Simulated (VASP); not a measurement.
# Si (I4/mmm) in VASP: a series of runs, part 2 of 2

VASP 6.6.1.

### 3 Single point, PBEsol (strain -0.015 along x and y, +0.000 along z)

Contents of INCAR:

```
  PREC = Accurate
  ENCUT = 520
  EDIFF = 1E-6
  ISMEAR = 0
  SIGMA = 0.03
  LREAL = F
  LASPH = T
  NELM = 80
  ALGO = Normal
  ISIF = 2
  LWAVE = F
  LCHARG = F
  GGA = PS
  NBANDS = 16
```

Contents of KPOINTS:

```
Automatic mesh
0
Gamma
  10 10 10
```

Contents of POSCAR:

```
Si
1.0
   -3.2755626256      3.2755626256      1.9223856600
    3.2755626256     -3.2755626256      1.9223856600
    3.2755626256      3.2755626256     -1.9223856600
Si
4
Direct
    0.1788010600      0.1788010600      0.3576021200
    0.8211989400      0.8211989400      0.6423978800
    0.1788010600      0.8211989400      0.0000000000
    0.8211989400      0.1788010600      0.0000000000
```

Potentials or basis: VASP PAW PBE potentials, release 64 (Si).

On the command line:

```sh
$ cat potpaw_PBE.64/Si/POTCAR > POTCAR
$ mpirun -np 1 vasp_std > vasp.out
```

OUTCAR:

```text
PREC = Accurate
   ENCUT = 520
   EDIFF = 1E-6
   ISMEAR = 0
   LREAL = F
   LASPH = T
   NELM = 80
   ISIF = 2
   GGA = PS

 ion  position               nearest neighbor table
   1  0.179  0.179  0.358-   2 2.33   2 2.33   3 2.34   4 2.34
   2  0.821  0.821  0.642-   1 2.33   1 2.33   4 2.34   3 2.34
   3  0.179  0.821  0.000-   4 2.33   4 2.33   2 2.34   1 2.34
   4  0.821  0.179  0.000-   3 2.33   3 2.33   2 2.34   1 2.34

  LATTYP: Found a body centered tetragonal cell.
 ALAT       =     6.5511252512
 C/A-ratio  =     0.5868871640

  Lattice vectors:

 A1 = (  -3.2755626256,   3.2755626256,   1.9223856600)
 A2 = (   3.2755626256,  -3.2755626256,   1.9223856600)
 A3 = (   3.2755626256,   3.2755626256,  -1.9223856600)

Analysis of symmetry for initial positions (statically):
=====================================================================
 Subroutine PRICEL returns:
 Original cell was already a primitive cell.

 Routine SETGRP: Setting up the symmetry group for a
 body centered tetragonal supercell.

 Subroutine GETGRP returns: Found 16 space group operations
 (whereof 16 operations were pure point group operations)
 out of a pool of 16 trial point group operations.

The static configuration has the point symmetry D_4h.

Analysis of symmetry for dynamics (positions and initial velocities):
=====================================================================
 Subroutine PRICEL returns:
 Original cell was already a primitive cell.

 Routine SETGRP: Setting up the symmetry group for a
 body centered tetragonal supercell.

 Subroutine GETGRP returns: Found 16 space group operations
 (whereof 16 operations were pure point group operations)
 out of a pool of 16 trial point group operations.

The dynamic configuration has the point symmetry D_4h.

 Subroutine INISYM returns: Found 16 space group operations
 (whereof 16 operations are pure point group operations),
 and found     1 'primitive' translations

----------------------------------------------------------------------------------------

                                     Primitive cell

  volume of cell :      82.5035

  direct lattice vectors                    reciprocal lattice vectors
    -3.275562626  3.275562626  1.922385660     0.000000000  0.152645532  0.260093492
     3.275562626 -3.275562626  1.922385660     0.152645532  0.000000000  0.260093492
     3.275562626  3.275562626 -1.922385660     0.152645532  0.152645532  0.000000000

  length of vectors
     5.015395065  5.015395065  5.015395065     0.301577989  0.301577989  0.215873382

  position of ions in fractional coordinates (direct lattice)
     0.178801060  0.178801060  0.357602120
     0.821198940  0.821198940  0.642397880
     0.178801060  0.821198940  0.000000000
     0.821198940  0.178801060  0.000000000

  ion indices of the primitive-cell ions
   primitive index   ion index
                 1           1
                 2           2
                 3           3
                 4           4

----------------------------------------------------------------------------------------

 KPOINTS: Automatic mesh

Automatic generation of k-mesh.
[... 23 lines left out ...]
  0.000000  0.000000  0.000000      1.000000
  0.100000  0.000000 -0.000000      8.000000
  0.200000  0.000000 -0.000000      8.000000
  0.300000  0.000000  0.000000      8.000000
  0.400000  0.000000  0.000000      8.000000
  0.500000  0.000000  0.000000      4.000000
[... 16 lines left out ...]
  0.300000  0.300000  0.000000      8.000000
  0.400000  0.300000  0.000000     16.000000
 [... further k-points ...]
   k-points           NKPTS =    102   k-points in BZ     NKDIM =    102   number of bands    NBANDS=     16
   number of dos      NEDOS =    301   number of ions     NIONS =      4
   total plane-waves  NPLWV =  64000
   dimension x,y,z NGX =    40 NGY =   40 NGZ =   40
   dimension x,y,z NGXF=    80 NGYF=   80 NGZF=   80
   ions per type =               4
   NGX,Y,Z   is equivalent  to a cutoff of  13.26, 13.26, 13.26 a.u.
   NGXF,Y,Z  is equivalent  to a cutoff of  26.52, 26.52, 26.52 a.u.
 SYSTEM =  unknown system
   PREC   = accura    normal or accurate (medium, high low for compatibility)
   ISTART =      0    job   : 0-new  1-cont  2-samecut
   ICHARG =      2    charge: 1-file 2-atom 10-const
   ISPIN  =      1    spin polarized calculation?
   LNONCOLLINEAR =      F non collinear calculations
   LSORBIT =      F    spin-orbit coupling
   LASPH  =      T    aspherical Exc in radial PAW
   ENCUT  =  520.0 eV  38.22 Ry    6.18 a.u.   9.33  9.33  9.33*2*pi/ulx,y,z
   NELM   =     80;   NELMIN=  2; NELMDL= -5     # of ELM steps
   EDIFF  = 0.1E-05   stopping-criterion for ELM
   LREAL  =      F    real-space projection
   EDIFFG = 0.1E-04   stopping-criterion for IOM
   NSW    =      0    number of steps for IOM
   IBRION =     -1    ionic relax: 0-MD 1-quasi-New 2-CG
   NFREE  =      0    steps in history (QN), initial steepest desc. (CG)
   ISIF   =      2    stress and relaxation
   ISYM   =      2    0-nonsym 1-usesym 2-fastsym
   POTIM  = 0.5000    time-step for ionic-motion
   TEBEG  =    0.0;   TEEND  =   0.0 temperature during run
   PSTRESS=    0.0 pullay stress
   NELECT =      16.0000    total number of electrons
   NUPDOWN=      -1.0000    fix difference up-down
   EMIN   =  10.00;   EMAX   =-10.00  energy-range for DOS
   EFERMI =   0.00;   METHOD = LEGACY
   ISMEAR =     0;   SIGMA  =   0.03  broadening in eV -4-tet -1-fermi 0-gaus
   EFERMI_NEDOS =   21; number of points for ismear=-14 and -15
   IALGO  =     38    algorithm
   IMIX   =      4    mixing-type and parameters
     AMIX     =   0.40;   BMIX     =  1.00
     AMIX_MAG =   1.60;   BMIX_MAG =  1.00
  volume/ion in A,a.u.               =      20.63       139.19
  Fermi-wavevector in a.u.,A,eV,Ry     =   0.947598  1.790700 12.217237  0.897942
  Thomas-Fermi vector in A             =   2.075706
   LORBIT       =      0    0 simple, 1 ext, 2 COOP (PROOUT), +10 PAW based schemes
   GGA     = PS    functional components
   LHFCALC =     F    Hartree Fock is set to
   AEXX    =    0.0000 exact exchange contribution
   IVDW    =     0    specifies the selected vdW correction
   LEPSILON=     F    determine dielectric tensor
   LRPA    =     F    only Hartree local field effects (RPA)
 non-spin polarized calculation
 Gauss-broadening in eV      SIGMA  =   0.03
  energy-cutoff  :      520.00
  volume of cell :       82.50
 maximum number of plane-waves:      2255
 NGX is ok and might be reduce to    40
   NGX = 19   NGY = 19   NGZ = 19

 number of electron      16.0000000 magnetization

 Free energy of the ion-electron system (eV)
  ---------------------------------------------------
  ext. energy  EPLUGINS =         0.00000000
  ---------------------------------------------------
  free energy    TOTEN  =       -22.52101097 eV

  energy without entropy =      -22.52099652  energy(sigma->0) =      -22.52100375

 E-fermi :   5.7838     XC(G=0):  -9.3532

 val. band max:        5.7473263872   @ k =   0.5000   0.5000   0.5000
 cond. band min:       5.8129020160   @ k =   0.5000   0.5000   0.5000
 fundamental gap:      0.0655756289
 Fermi energy:         5.7837877162

 k-point     1 :       0.0000    0.0000    0.0000
  band No.  band energies     occupation
      1      -6.5797      2.00000
      2      -2.0805      2.00000
      3       0.0496      2.00000
      4       0.0496      2.00000
      5       1.7822      2.00000
      6       4.1122      2.00000
[... 433 lines left out ...]
      3      -1.5310      2.00000
      4       0.5746      2.00000
      5       1.3569      2.00000
      6       2.6083      2.00000
[... 8 lines left out ...]
     15      11.7977      0.00000
     16      12.4650      0.00000

 [... further k-points ...]

------------------------ aborting loop because EDIFF is reached ----------------------------------------

  FORCE on cell =-STRESS in cart. coord.  units (eV):
  Direction    XX          YY          ZZ          XY          YZ          ZX
  --------------------------------------------------------------------------------------
  -------------------------------------------------------------------------------------
  Total        1.7768607      1.7768607      0.2984711      0.0000000      0.0000000     -0.0000000
  in kB       34.5057626     34.5057626      5.7961618      0.0000000      0.0000000     -0.0000000
  external PRESSURE =      24.9358957 kB  Pullay stress =       0.0000000 kB

 VOLUME and BASIS-vectors are now :
 -----------------------------------------------------------------------------
  energy-cutoff  :      520.00
  volume of cell :       82.50
      direct lattice vectors                 reciprocal lattice vectors
    -3.275562626  3.275562626  1.922385660     0.000000000  0.152645532  0.260093492
     3.275562626 -3.275562626  1.922385660     0.152645532  0.000000000  0.260093492
     3.275562626  3.275562626 -1.922385660     0.152645532  0.152645532  0.000000000

 POSITION                                       TOTAL-FORCE (eV/Angst)
 -----------------------------------------------------------------------------------
      1.17135      1.17135     -0.00000         0.160792      0.160792      0.000000
      2.10421      2.10421      1.92239        -0.160792     -0.160792      0.000000
      2.10421     -2.10421      1.92239        -0.160792      0.160792     -0.000000
     -2.10421      2.10421      1.92239         0.160792     -0.160792     -0.000000
 -----------------------------------------------------------------------------------
    total drift:                               -0.000000     -0.000000      0.000000

  FREE ENERGIE OF THE ION-ELECTRON SYSTEM (eV)
  ---------------------------------------------------
  free  energy   TOTEN  =       -22.5210109693 eV

  energy  without entropy=      -22.5209965246  energy(sigma->0) =      -22.52100375
```

OSZICAR:

```text
N       E                     dE             d eps       ncg     rms          rms(c)
DAV:   1     0.230127512355E+02    0.23013E+02   -0.59108E+03  3264   0.814E+02
DAV:   2    -0.213030313045E+02   -0.44316E+02   -0.39815E+02  4536   0.117E+02
DAV:   3    -0.230607088391E+02   -0.17577E+01   -0.17451E+01  4360   0.220E+01
DAV:   4    -0.230819682777E+02   -0.21259E-01   -0.21256E-01  4080   0.311E+00
DAV:   5    -0.230823742025E+02   -0.40592E-03   -0.40590E-03  4496   0.408E-01    0.722E+00
DAV:   6    -0.226805550451E+02    0.40182E+00   -0.18677E-01  3720   0.211E+00    0.431E+00
DAV:   7    -0.225193338742E+02    0.16122E+00   -0.29679E-01  4056   0.264E+00    0.422E-01
DAV:   8    -0.225204522468E+02   -0.11184E-02   -0.31783E-02  3768   0.978E-01    0.199E-01
DAV:   9    -0.225209021656E+02   -0.44992E-03   -0.17713E-03  4392   0.243E-01    0.963E-02
DAV:  10    -0.225209852024E+02   -0.83037E-04   -0.33538E-04  4056   0.956E-02    0.360E-02
DAV:  11    -0.225210102233E+02   -0.25021E-04   -0.39467E-05  4248   0.361E-02    0.129E-02
DAV:  12    -0.225210112860E+02   -0.10628E-05   -0.42240E-06  4280   0.115E-02    0.188E-03
DAV:  13    -0.225210109693E+02    0.31672E-06   -0.52886E-07  2704   0.407E-03
   1 F= -.22521011E+02 E0= -.22521004E+02  d E =-.144447E-04
```

stdout:

```text
POSCAR found type information on POSCAR Si
 POSCAR found :  1 types and       4 ions
 scaLAPACK will be used
 -----------------------------------------------------------------------------
|                                                                             |
|                                                                             |
|     You enforced a specific xc type in the INCAR file but a different       |
|     I HOPE YOU KNOW WHAT YOU ARE DOING!                                     |
|                                                                             |
 -----------------------------------------------------------------------------

 LDA part: xc-table for (Slater+PW92), standard interpolation
 POSCAR, INCAR and KPOINTS ok, starting setup
 FFT: planning ... GRIDC
 FFT: planning ... GRID_SOFT
 FFT: planning ... GRID
 WAVECAR not read
 entering main loop
```

Run time: 62 s. Hardware: 1 thread of Intel Xeon 6975P-C (Granite Rapids), shared host; peak memory 0.28 GiB.

Results:

| Quantity | Value |
| --- | --- |
| Free energy | -22.5210 eV |
| Pressure | 2.5 GPa |
| Largest force | 0.227 eV/Å |
| Band gap on the k mesh | 0.07 eV, direct |

Forces on the atoms (eV/Å):
```
Si   0.161  0.161  0.000
Si  -0.161 -0.161  0.000
Si  -0.161  0.161  0.000
Si   0.161 -0.161  0.000
```

Stress tensor (GPa, compression positive):
```
3.45 0.00 0.00
0.00 3.45 0.00
0.00 0.00 0.58
```

Caveat: the cell differs from its parent crystal (strain -0.015 along x and y, +0.000 along z); the PAW data sets were made with another functional, which shifts forces and pressure a little. A k mesh can miss the band edges.

### 4 Single point, PBEsol (strain +0.000 along x and y, -0.015 along z)

Contents of INCAR:

```
SYSTEM = Si
ALGO = Normal ; EDIFF = 1E-6
ENCUT = 520 ; GGA = PS
ISIF = 2 ; ISMEAR = 0
LASPH = .True. ; LCHARG = .False.
LREAL = .False. ; LWAVE = .False.
NBANDS = 16 ; NELM = 80
PREC = Accurate ; SIGMA = 0.03
```

Contents of KPOINTS:

```
k-points
0
Gamma
  10 10 10
  0 0 0
```

Contents of POSCAR:

```
Si
1.0
   -3.3254442900      3.3254442900      1.8935498751
    3.3254442900     -3.3254442900      1.8935498751
    3.3254442900      3.3254442900     -1.8935498751
Si
4
Direct
    0.1788010600      0.1788010600      0.3576021200
    0.8211989400      0.8211989400      0.6423978800
    0.1788010600      0.8211989400      0.0000000000
    0.8211989400      0.1788010600      0.0000000000
```

Potentials or basis: VASP PAW PBE potentials, release 64 (Si).

On the command line:

```sh
$ cat potpaw_PBE.64/Si/POTCAR > POTCAR
$ mpirun -np 1 vasp_std > vasp.out
```

OUTCAR:

```text
SYSTEM = Si
   EDIFF = 1E-6
   ENCUT = 520
   GGA = PS
   ISIF = 2
   ISMEAR = 0
   LASPH = .True.
   LREAL = .False.
   NELM = 80
   PREC = Accurate

 ion  position               nearest neighbor table
   1  0.179  0.179  0.358-   2 2.32   2 2.32   3 2.38   4 2.38
   2  0.821  0.821  0.642-   1 2.32   1 2.32   4 2.38   3 2.38
   3  0.179  0.821  0.000-   4 2.32   4 2.32   2 2.38   1 2.38
   4  0.821  0.179  0.000-   3 2.32   3 2.32   2 2.38   1 2.38

  LATTYP: Found a body centered tetragonal cell.
 ALAT       =     6.6508885800
 C/A-ratio  =     0.5694125987

  Lattice vectors:

 A1 = (  -3.3254442900,   3.3254442900,   1.8935498751)
 A2 = (   3.3254442900,  -3.3254442900,   1.8935498751)
 A3 = (   3.3254442900,   3.3254442900,  -1.8935498751)

Analysis of symmetry for initial positions (statically):
=====================================================================
 Subroutine PRICEL returns:
 Original cell was already a primitive cell.

[... 173 lines left out ...]

 E-fermi :   5.6434     XC(G=0):  -9.2928

 val. band max:        5.5335048421   @ k =   0.5000   0.5000   0.5000
 cond. band min:       5.7582039977   @ k =  -0.1000  -0.2000   0.1000
 fundamental gap:      0.2246991556
 Fermi energy:         5.6434161046

 k-point     1 :       0.0000    0.0000    0.0000
  band No.  band energies     occupation
      1      -6.6202      2.00000
      2      -2.4189      2.00000
      3      -0.0783      2.00000
      4      -0.0783      2.00000
      5       1.7016      2.00000
      6       4.1172      2.00000
[... 433 lines left out ...]
      3      -1.5886      2.00000
      4       0.4853      2.00000
      5       1.2361      2.00000
      6       2.4938      2.00000
[... 8 lines left out ...]
     15      11.6898      0.00000
     16      12.5278      0.00000

 [... further k-points ...]

------------------------ aborting loop because EDIFF is reached ----------------------------------------

  FORCE on cell =-STRESS in cart. coord.  units (eV):
  Direction    XX          YY          ZZ          XY          YZ          ZX
  --------------------------------------------------------------------------------------
  -------------------------------------------------------------------------------------
  Total        0.1351301      0.1351301      1.5707501      0.0000000      0.0000000     -0.0000000
  in kB        2.5847988      2.5847988     30.0456490      0.0000000      0.0000000     -0.0000000
  external PRESSURE =      11.7384155 kB  Pullay stress =       0.0000000 kB

 VOLUME and BASIS-vectors are now :
 -----------------------------------------------------------------------------
  energy-cutoff  :      520.00
  volume of cell :       83.76
      direct lattice vectors                 reciprocal lattice vectors
    -3.325444290  3.325444290  1.893549875     0.000000000  0.150355849  0.264054307
     3.325444290 -3.325444290  1.893549875     0.150355849  0.000000000  0.264054307
     3.325444290  3.325444290 -1.893549875     0.150355849  0.150355849  0.000000000

 POSITION                                       TOTAL-FORCE (eV/Angst)
 -----------------------------------------------------------------------------------
      1.18919      1.18919     -0.00000        -0.118406     -0.118406     -0.000000
      2.13626      2.13626      1.89355         0.118406      0.118406      0.000000
      2.13626     -2.13626      1.89355         0.118406     -0.118406      0.000000
     -2.13626      2.13626      1.89355        -0.118406      0.118406     -0.000000
 -----------------------------------------------------------------------------------
    total drift:                               -0.000000     -0.000000      0.000000

  FREE ENERGIE OF THE ION-ELECTRON SYSTEM (eV)
  ---------------------------------------------------
  free  energy   TOTEN  =       -22.5355438107 eV

  energy  without entropy=      -22.5355438106  energy(sigma->0) =      -22.53554381
```

OSZICAR:

```text
N       E                     dE             d eps       ncg     rms          rms(c)
DAV:   1     0.242133290011E+02    0.24213E+02   -0.58999E+03  3264   0.814E+02
DAV:   2    -0.211912994184E+02   -0.45405E+02   -0.41171E+02  4520   0.118E+02
DAV:   3    -0.230395922068E+02   -0.18483E+01   -0.18356E+01  4480   0.222E+01
DAV:   4    -0.230617916537E+02   -0.22199E-01   -0.22196E-01  4064   0.317E+00
DAV:   5    -0.230622185649E+02   -0.42691E-03   -0.42690E-03  4528   0.415E-01    0.708E+00
DAV:   6    -0.226912049380E+02    0.37101E+00   -0.16003E-01  3776   0.189E+00    0.423E+00
DAV:   7    -0.225331998206E+02    0.15801E+00   -0.27718E-01  4024   0.252E+00    0.340E-01
DAV:   8    -0.225349863148E+02   -0.17865E-02   -0.25526E-02  3848   0.843E-01    0.157E-01
DAV:   9    -0.225354313392E+02   -0.44502E-03   -0.12174E-03  4488   0.199E-01    0.846E-02
DAV:  10    -0.225355256281E+02   -0.94289E-04   -0.19795E-04  4024   0.715E-02    0.291E-02
DAV:  11    -0.225355427775E+02   -0.17149E-04   -0.27270E-05  4328   0.298E-02    0.602E-03
DAV:  12    -0.225355439412E+02   -0.11637E-05   -0.18261E-06  3984   0.727E-03    0.138E-03
DAV:  13    -0.225355438107E+02    0.13048E-06   -0.27656E-07  2768   0.286E-03
   1 F= -.22535544E+02 E0= -.22535544E+02  d E =-.109488E-09
```

It took 54 s on 1 thread of Intel Xeon 6975P-C (Granite Rapids), shared host; peak memory 0.28 GiB.

Results:

```
Free energy            : -22.5355 eV
Pressure               : 1.2 GPa
Largest force          : 0.167 eV/Å
Band gap on the k mesh : 0.22 eV, indirect (least direct gap 0.45 eV)
```

Forces on the atoms (eV/Å):
```
Si  -0.118 -0.118  0.000
Si   0.118  0.118  0.000
Si   0.118 -0.118  0.000
Si  -0.118  0.118  0.000
```

Caveat: the cell differs from its parent crystal (strain +0.000 along x and y, -0.015 along z); the PAW data sets were made with another functional, which shifts forces and pressure a little. A k mesh can miss the band edges.

### 5 The runs side by side

| cell | gap on the mesh (eV) | pressure (GPa) | largest force (eV/Å) |
| --- | --- | --- | --- |
| a = 4.973 Å, angles 99.1, 99.1, 133.1°, 4 atoms | none | 2.7 | 0.85 |
| a = 5.015 Å, angles 98.4, 98.4, 134.9°, 4 atoms | 0.07 | 2.5 | 0.23 |
| a = 5.070 Å, angles 98.0, 98.0, 136.1°, 4 atoms | 0.22 | 1.2 | 0.17 |

Alike in all rows: task single point; level PBEsol; potentials or basis VASP PAW PBE potentials, release 64 (Si); no spin polarisation; k mesh 10 × 10 × 10; cutoff (eV) 520; smearing gaussian 0.03 eV.

Caveats: the PAW data sets were made with another functional, which shifts forces and pressure a little.

Total energies depend on the potentials used, so only differences within one code and one set of settings carry meaning.
